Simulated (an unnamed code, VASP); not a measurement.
## Ga8Sb5P3 (GaP0.40Sb0.60, zinc blende): VASP beside the unnamed code

Aim: how closely do two programs agree when they are given the same cell, functional and k mesh? The cell is invented: As first built, before any earlier steps moved the atoms or strained the cell (in the runner's words): 1x2x2 conventional cells of the GaSb type (32 atoms: 6 P, 16 Ga, 10 Sb); Sb/P share their sites, the best of 600 random draws by like-pair counts in two shells; start lattice by linear mixing of the end members' cells; atoms moved at random by 0.02 A. It may not be a known or stable phase. The cell is taken from a series of runs on this material, whose earlier steps may have relaxed, scaled, displaced or heated it; both programs get it as it stands.

Main program and level: unnamed code; plane waves, with VASP 6.6.1 beside it; HSE06, spin-orbit coupling.

### 1. The starting structure

The cell holds 32 atoms: 6 P, 16 Ga and 10 Sb. Cell: a = 5.839 Å, b = 11.715 Å, c = 11.715 Å, α = 90.1°, β = 90.0°, γ = 90.0°. It derives from GaSb (GaSb type, space group 216), repeated 1×2×2. As first built, before any earlier steps moved the atoms or strained the cell (in the runner's words): 1x2x2 conventional cells of the GaSb type (32 atoms: 6 P, 16 Ga, 10 Sb); Sb/P share their sites, the best of 600 random draws by like-pair counts in two shells; start lattice by linear mixing of the end members' cells; atoms moved at random by 0.02 A.

### 2. VASP: single point, HSE06, spin-orbit coupling

A single point takes one fixed geometry, so differences don't come from the geometry; what else differs is listed under the comparison.

Lines of VASP's logs that name or quote its potential files are left out.

The run reads the wave functions of an earlier VASP run, which isn't shown here.

Contents of INCAR:

```
SYSTEM = Ga8Sb5P3
PREC = Accurate
ENCUT = 400
EDIFF = 1E-06
NELM = 100
ISMEAR = -1
SIGMA = 0.01
LREAL = Auto
ALGO = Normal
LHFCALC = .TRUE.
AEXX = 0.25
GGA = PE
HFSCREEN = 0.208
LASPH = .TRUE.
LNONCOLLINEAR = .TRUE.
MAGMOM = 0 0 0 0 0 0 0 0 0 0 0 0 0 0 0 0 0 0 0 0 0 0 0 0 0 0 0 0 0 0 0 0 0 0 0 0 0 0 0 0 0 0 0 0 0 0 0 0 0 0 0 0 0 0 0 0 0 0 0 0 0 0 0 0 0 0 0 0 0 0 0 0 0 0 0 0 0 0 0 0 0 0 0 0 0 0 0 0 0 0 0 0 0 0 0 0
NBANDS = 356
GGA_COMPAT = .FALSE.
LSORBIT = .TRUE.
PRECFOCK = Fast
LORBIT = 11
LWAVE = .FALSE.
LCHARG = .FALSE.
ISIF = 2
```

Contents of POSCAR:

```
Ga8Sb5P3
1.0
    5.8394000000     -0.0006500000      0.0004500000
   -0.0013100000     11.7150000000     -0.0097600000
    0.0009100000     -0.0097600000     11.7151300000
P Ga Sb
6 16 10
Direct
    0.7494400000      0.1173700000      0.1250500000
    0.7506600000      0.3754200000      0.3747900000
    0.2490500000      0.8774900000      0.1148800000
    0.2488800000      0.6353300000      0.8727500000
    0.7494900000      0.6250900000      0.6328300000
    0.7486800000      0.8678900000      0.8823200000
    0.9792400000      0.9888500000      0.0083800000
    0.9592200000      0.2487000000      0.2486100000
    0.4924900000      0.9980200000      0.2283500000
    0.5214200000      0.2390000000      0.0105100000
    0.0103200000      0.9985000000      0.4997000000
    0.0101800000      0.2506200000      0.7515900000
    0.5221900000      0.9873000000      0.7629800000
    0.5128700000      0.2606500000      0.4894400000
    0.0308100000      0.5119300000      0.9904600000
    0.0305600000      0.7599500000      0.2382100000
    0.5178800000      0.4914300000      0.2589900000
    0.4773800000      0.7589900000      0.9911600000
    0.9594000000      0.5014500000      0.5016200000
    0.9791900000      0.7418800000      0.7613000000
    0.4925900000      0.5219300000      0.7523300000
    0.5214700000      0.7395500000      0.5111500000
    0.2505300000      0.1276000000      0.3657200000
    0.2490800000      0.3720100000      0.1271600000
    0.2506900000      0.1164800000      0.8832700000
    0.2509800000      0.3844700000      0.6226500000
    0.7484200000      0.1247100000      0.6254700000
    0.7496900000      0.3813100000      0.8763400000
    0.2485800000      0.6231600000      0.3781900000
    0.7506000000      0.6298000000      0.1204100000
    0.7495400000      0.8739400000      0.3689700000
    0.2510300000      0.8668600000      0.6337600000
```

Contents of KPOINTS:

```
Automatic mesh
0
Gamma
2 1 1
0 0 0
```

Potentials, in the order of the species: P, Ga_d and Sb (PBE family, release 64).

Run with:

```sh
> export OMP_NUM_THREADS=3
> mpirun -np 1 vasp_ncl
```

Numbers of over 12 decimals in the logs are rounded to 6 here.

Log:

```text
[banner, memory and clock lines left out]
running    1 mpi-ranks, on    1 nodes
[...]
Offloading initialized ...    1 GPUs detected
[...]
|                                                                             |
|           W    W    AA    RRRRR   N    N  II  N    N   GGGG   !!!           |
|           W    W   A  A   R    R  NN   N  II  NN   N  G    G  !!!           |
|           W    W  A    A  R    R  N N  N  II  N N  N  G       !!!           |
|           W WW W  AAAAAA  RRRRR   N  N N  II  N  N N  G  GGG   !            |
|           WW  WW  A    A  R   R   N   NN  II  N   NN  G    G                |
|           W    W  A    A  R    R  N    N  II  N    N   GGGG   !!!           |
|                                                                             |
|     Inconsistent Bravais lattice types found for crystalline and            |
|     reciprocal lattice:                                                     |
|                                                                             |
[...]
|      ) and/or try changing SYMPREC.                                         |
|                                                                             |

 LDA part: xc-table for (Slater+PW92), standard interpolation
 found WAVECAR, reading the header
 POSCAR, INCAR and KPOINTS ok, starting setup
[...]
reading WAVECAR
 the WAVECAR file was read successfully
 initial charge from wavefunction
 entering main loop
       N       E                     dE             d eps       ncg     rms          rms(c)
DAV:   1    -0.150551092721E+03   -0.15055E+03   -0.27506E+01  2064   0.217E+01    0.589E+01
DAV:   2    -0.150689940413E+03   -0.13885E+00   -0.20470E+00  1712   0.560E+00    0.382E+01
DAV:   3    -0.150678116873E+03    0.11824E-01   -0.27626E-01  1960   0.202E+00    0.251E+01
DAV:   4    -0.150672116065E+03    0.60008E-02   -0.29901E-02  1896   0.581E-01    0.155E+01
[...]
DAV:  17    -0.150669997096E+03   -0.27805E-05   -0.10267E-07   832   0.182E-03    0.175E-02
DAV:  18    -0.150669998703E+03   -0.16069E-05   -0.57438E-08   832   0.145E-03    0.100E-02
DAV:  19    -0.150669999617E+03   -0.91446E-06   -0.32114E-08   832   0.118E-03
   1 F= -.15067000E+03 E0= -.15067000E+03  d E =-.391757E-12  mag=    -0.0000     0.0000    -0.0000
```

From OUTCAR (step 2):

```text
  FREE ENERGIE OF THE ION-ELECTRON SYSTEM (eV)
  ---------------------------------------------------
  free  energy   TOTEN  =      -150.6699996174 eV

  energy  without entropy=     -150.6699996174  energy(sigma->0) =     -150.66999962

 magnetization (x)
# of ion       s       p       d       tot
------------------------------------------
    1        0.000   0.000   0.000   0.000
    2        0.000   0.000   0.000   0.000
    3        0.000   0.000   0.000   0.000
    4        0.000  -0.000   0.000  -0.000
    5        0.000   0.000   0.000   0.000
    6       -0.000  -0.000   0.000  -0.000
    7        0.000   0.000  -0.000   0.000
    8       -0.000  -0.000   0.000  -0.000
    9        0.000  -0.000   0.000  -0.000
   10        0.000   0.000  -0.000   0.000
   11        0.000   0.000  -0.000   0.000
   12       -0.000  -0.000   0.000  -0.000
   13        0.000   0.000  -0.000   0.000
[...]
--------------------------------------------------
tot          0.000  -0.000   0.000   0.000

 magnetization (y)
# of ion       s       p       d       tot
------------------------------------------
    1       -0.000  -0.000   0.000  -0.000
    2       -0.000   0.000   0.000   0.000
    3        0.000   0.000   0.000   0.000
    4        0.000   0.000   0.000   0.000
    5       -0.000  -0.000   0.000  -0.000
    6       -0.000   0.000   0.000   0.000
    7        0.000   0.000   0.000   0.000
    8       -0.000  -0.000  -0.000  -0.000
    9       -0.000  -0.000   0.000  -0.000
   10        0.000  -0.000   0.000  -0.000
   11       -0.000  -0.000  -0.000  -0.000
   12        0.000   0.000  -0.000   0.000
   13        0.000   0.000  -0.000   0.000
[...]
--------------------------------------------------
tot          0.000  -0.000  -0.000   0.000

 magnetization (z)
# of ion       s       p       d       tot
------------------------------------------
    1       -0.000  -0.000   0.000  -0.000
    2       -0.000  -0.000   0.000  -0.000
    3       -0.000  -0.000   0.000  -0.000
    4       -0.000  -0.000   0.000  -0.000
    5        0.000  -0.000   0.000  -0.000
    6        0.000   0.000   0.000   0.000
    7       -0.000   0.000   0.000   0.000
    8        0.000   0.000  -0.000   0.000
    9        0.000   0.000  -0.000   0.000
   10        0.000   0.000  -0.000   0.000
   11        0.000   0.000  -0.000   0.000
   12        0.000   0.000   0.000   0.000
   13       -0.000  -0.000  -0.000  -0.000
[...]
--------------------------------------------------
tot         -0.000  -0.000  -0.000  -0.000

[... 2 further parts left out ...]
[key lines of the parts left out:]
E-fermi :   5.2079
```

The run ends at a pressure of 0.57 GPa, with forces up to 0.19 eV/Å.

### 3. The unnamed code: single point, HSE06, spin-orbit coupling

The unnamed code runs on its fully relativistic PAW (standard-fr) files.

The same cell, functional, mesh and smearing now go to the unnamed code, which takes its cutoff from its data sets.

Contents of input.yaml:

```yaml
crystal:
  lattice:
    - [5.8394, -0.00065, 0.00045]
    - [-0.00131, 11.715, -0.00976]
    - [0.00091, -0.00976, 11.71513]
  atoms:
    - { symbol: P, position: [0.74944, 0.11737, 0.12505] }
    - { symbol: P, position: [0.75066, 0.37542, 0.37479] }
    - { symbol: P, position: [0.24905, 0.87749, 0.11488] }
    - { symbol: P, position: [0.24888, 0.63533, 0.87275] }
    - { symbol: P, position: [0.74949, 0.62509, 0.63283] }
    - { symbol: P, position: [0.74868, 0.86789, 0.88232] }
    - { symbol: Ga, position: [0.97924, 0.98885, 0.00838] }
    - { symbol: Ga, position: [0.95922, 0.2487, 0.24861] }
    - { symbol: Ga, position: [0.49249, 0.99802, 0.22835] }
    - { symbol: Ga, position: [0.52142, 0.239, 0.01051] }
    - { symbol: Ga, position: [0.01032, 0.9985, 0.4997] }
    - { symbol: Ga, position: [0.01018, 0.25062, 0.75159] }
    - { symbol: Ga, position: [0.52219, 0.9873, 0.76298] }
    - { symbol: Ga, position: [0.51287, 0.26065, 0.48944] }
    - { symbol: Ga, position: [0.03081, 0.51193, 0.99046] }
    - { symbol: Ga, position: [0.03056, 0.75995, 0.23821] }
    - { symbol: Ga, position: [0.51788, 0.49143, 0.25899] }
    - { symbol: Ga, position: [0.47738, 0.75899, 0.99116] }
    - { symbol: Ga, position: [0.9594, 0.50145, 0.50162] }
    - { symbol: Ga, position: [0.97919, 0.74188, 0.7613] }
    - { symbol: Ga, position: [0.49259, 0.52193, 0.75233] }
    - { symbol: Ga, position: [0.52147, 0.73955, 0.51115] }
    - { symbol: Sb, position: [0.25053, 0.1276, 0.36572] }
    - { symbol: Sb, position: [0.24908, 0.37201, 0.12716] }
    - { symbol: Sb, position: [0.25069, 0.11648, 0.88327] }
    - { symbol: Sb, position: [0.25098, 0.38447, 0.62265] }
    - { symbol: Sb, position: [0.74842, 0.12471, 0.62547] }
    - { symbol: Sb, position: [0.74969, 0.38131, 0.87634] }
    - { symbol: Sb, position: [0.24858, 0.62316, 0.37819] }
    - { symbol: Sb, position: [0.7506, 0.6298, 0.12041] }
    - { symbol: Sb, position: [0.74954, 0.87394, 0.36897] }
    - { symbol: Sb, position: [0.25103, 0.86686, 0.63376] }
kpoints:
  mp_grid: { grid: [2, 1, 1] }
hamiltonian:
  xc: hse06
  pseudopotentials: { kind: paw_fr }
scf:
  occupations: { method: fermi_dirac, width: 0.01 }
output:
  forces: true
  eigenvalues: true
magnetization:
  noncollinear: true
  spin_orbit: true
```

Run with:

```sh
> dft run input.yaml --threads 8 --pin off --max-ram 15360MiB --backend cpu --events-out ev --progress --plain --runs-dir out
```

Log:

```text
exact exchange: scf.exx.singularity resolves to wigner_seitz, which cuts the screened interaction at the faces of the exchange supercell's Wigner-Seitz cell, so that each pair interacts once, at the shortest of its separations (the periodic images that this leaves out come, for a point-like exchange hole, to about 0.001 eV on a filled level). The cut falls within the interaction's reach, and what an exchange supercel [...]
Engine: dft, x86_64-unknown-linux-gnu
Pseudopotentials: kind: paw_fr
Pseudopotential: P, paw_fr, valence charge 5, recommended cutoff 420 eV (normal), P.paw#standard-fr
Pseudopotential: Ga, paw_fr, valence charge 13, recommended cutoff 420 eV (normal), Ga.paw#standard-fr
Pseudopotential: Sb, paw_fr, valence charge 15, recommended cutoff 420 eV (normal), Sb.paw#standard-fr
Functional definition: HSE06
  parameter a = 0.25
  parameter omega = 0.11/bohr
  exchange = pbe_x - a*pbe_x_sr(omega) + a*exact_x_sr(omega)
  correlation = pbe_c
non-collinear run that drives no moment, with spin-orbit: no starting moment large enough to seed its density (crystal.atoms[].spin), no starting occupations that ask for one, no magnetisation constraint and no magnetic field, so the semilocal B_xc is pinned to zero
Crystal: 32 atoms, lattice volume = 801.415 Å³
Basis set: ecut = 420 eV, 15699 PW (Γ), exchange–correlation on 80×160×160 points (8 copies of the dense FFT grid, shifted against one another)
Bands: 466, of which v1, the nominal top of the filled ones, is band 388 counted from 1 (387 counted from 0)
Symmetry: 1 space group operations + 1 with time reversal
Magnetic group: BNS 1.2 (UNI 2), of the structure as read, at distance tolerance 9.3e-5 Å
k-points: 2
Projection manifold: j_resolved (fully-relativistic pseudo-atomic orbitals)
Non-local potential: P, projectors of the file, l = 0: 2, l = 1: 4, l = 2: 4
Non-local potential: Ga, projectors of the file, l = 0: 2, l = 1: 4, l = 2: 6, l = 3: 2
Non-local potential: Sb, projectors of the file, l = 0: 2, l = 1: 4, l = 2: 4, l = 3: 4
PAW form: soft (Blöchl's): semilocal exchange-correlation on the pseudo side does not see the compensation charge
PAW frozen core: P, regenerated for the run's functional, and the local potential with it (the file was generated under x = pbe(κ = 0.804, μ = 0.219515), c = pbe(β = 0.066725))
PAW frozen core: Ga, regenerated for the run's functional, and the local potential with it (the file was generated under x = pbe(κ = 0.804, μ = 0.219515), c = pbe(β = 0.066725))
PAW frozen core: Sb, regenerated for the run's functional, and the local potential with it (the file was generated under x = pbe(κ = 0.804, μ = 0.219515), c = pbe(β = 0.066725))
PAW one-centre angular grid: P, 110 points (default); XC on 64 Gauss nodes
PAW one-centre angular grid: Ga, 590 points (default); XC on 96 Gauss nodes
PAW one-centre angular grid: Sb, 590 points (default); XC on 160 Gauss nodes
Initial density: superposition of atomic densities (chi_scale 0.1, normalization cell, long waves kept (reshape's long-wave potential 0.02 eV rms))
Initial wavefunctions: pseudopotential atomic-orbital guess
Functional: x = pbe(κ = 0.804, μ = 0.219515), c = pbe(β = 0.066725), warm-up for x = pbe(κ = 0.804, μ = 0.219515) + 0.25 (exact − pbe) at short range (hse, ω = 0.207870 Å⁻¹), c = pbe(β = 0.066725); HSE06 as pw.x's `hse` composes it (authors' and Libxc's form: `xc: wpbeh`)
SCF iter   1: F=—  HF=-129935.353977 eV  |F-HF|=—  |Δ(HF+E_count)|=         —  Δρ=3.22e-2  dr2=7.42e0  dr2_m=0.00e0 (ungated)  ethr=1.00e-1  |M|=0.00e0 ∫|m|=0.00e0 μB  |m|>n=0.0e0 m-floor=0.0e0 τ_xc=0.0e0  β_m=0.30  ⟨swp⟩=4.5  Hψ=3334  notcnv=0
preconditioner: auto → none  [insulator: Δε(μ)=0.069 eV  Ē_g=13.954 eV  σ=0.010 eV  W_gap=0.94  n_scr=192 (ndim 8)  ℏωp=22.3 eV  f_vac=0.000  D(μ)=5.77/eV (n_scr^D=14)]
[...]
k-point 1: bands = [... 384 lower, 6.6663, 6.6663, 6.7586, 6.7586, 8.5956, 8.5956, 8.7759, 8.7759, ... 74 higher]
```

The job ended after 31 min (8 threads of Intel Xeon at 2.70GHz, shared host; peak memory 12 GiB).

### 4. Differences

Known differences besides the potentials themselves: spin-orbit coupling enters by fully relativistic files in the unnamed code and inside the spheres in VASP; exact exchange at q = 0 is treated differently, which shows on coarse meshes; VASP keeps PBE cores, the unnamed code makes them for the functional; the data sets hold 388 valence electrons in the unnamed code (on its fully relativistic PAW (standard-fr) files) and 288 in VASP; the cutoff is 420 eV in the unnamed code and 400 eV in VASP (PREC = Accurate, projectors in real space); VASP takes a coarser grid for exact exchange (PRECFOCK = Fast). Total energies have different zeros and are not compared.

Compared:

```csv
quantity,unnamed code,VASP,difference
gap on the k mesh (eV),0.838,0.876,-0.038
```

Forces on 7 of the 32 atoms, those with the largest forces and the largest differences (eV/Å; atoms numbered as in POSCAR):

```csv
atom,"unnamed code x, y, z","VASP x, y, z"
Ga7,"0.076, 0.053, -0.057","0.102, 0.073, -0.075"
Ga8,"0.142, 0.003, -0.008","0.195, 0.000, -0.005"
Ga9,"0.010, 0.007, 0.105","0.010, 0.012, 0.147"
Ga15,"-0.085, -0.051, 0.049","-0.117, -0.077, 0.072"
Ga16,"-0.084, -0.053, 0.053","-0.117, -0.076, 0.078"
Ga19,"0.139, 0.010, -0.005","0.192, 0.008, -0.002"
Ga21,"0.010, -0.106, -0.009","0.010, -0.149, -0.014"
```

The forces differ by 17 meV/Å r.m.s., which is 29.0 % of the r.m.s. force of 0.059 eV/Å (both taken over all components). A gap on the mesh is an upper bound, since the band edges may lie between its points.

### 5. Outcome

```json
{
 "r.m.s. force difference (single point, HSE06, spin-orbit coupling)": "17 meV/Å"
}
```

The r.m.s. force difference is 17 meV/Å (single point, HSE06, spin-orbit coupling), beyond the 12 meV/Å picked in this series as the mark of a large difference. The data sets hold unlike numbers of valence electrons (388 in the unnamed code and 288 in VASP), so part of the differences may come from the potentials. What causes the difference of the single point, HSE06, spin-orbit coupling pair stays open here. Such differences can come from data sets, numerical settings and the points named under the comparisons, not from the functional's error against experiment.

[Lines on the potential files, build, host, timing and source positions are cut from VASP's logs without a mark.]

[Logs are printed without paths, hosts, clocks, repeated set-up lines and the standing remarks that a program may print on its own settings, such as how far it seeks lower states.]

[Hosts, paths, dates, database ids (printed as entryN), source tags and the programs' standing remarks are cut or masked in the printed files.]

[VASP runs that did not converge can be left out without a line of their own.]
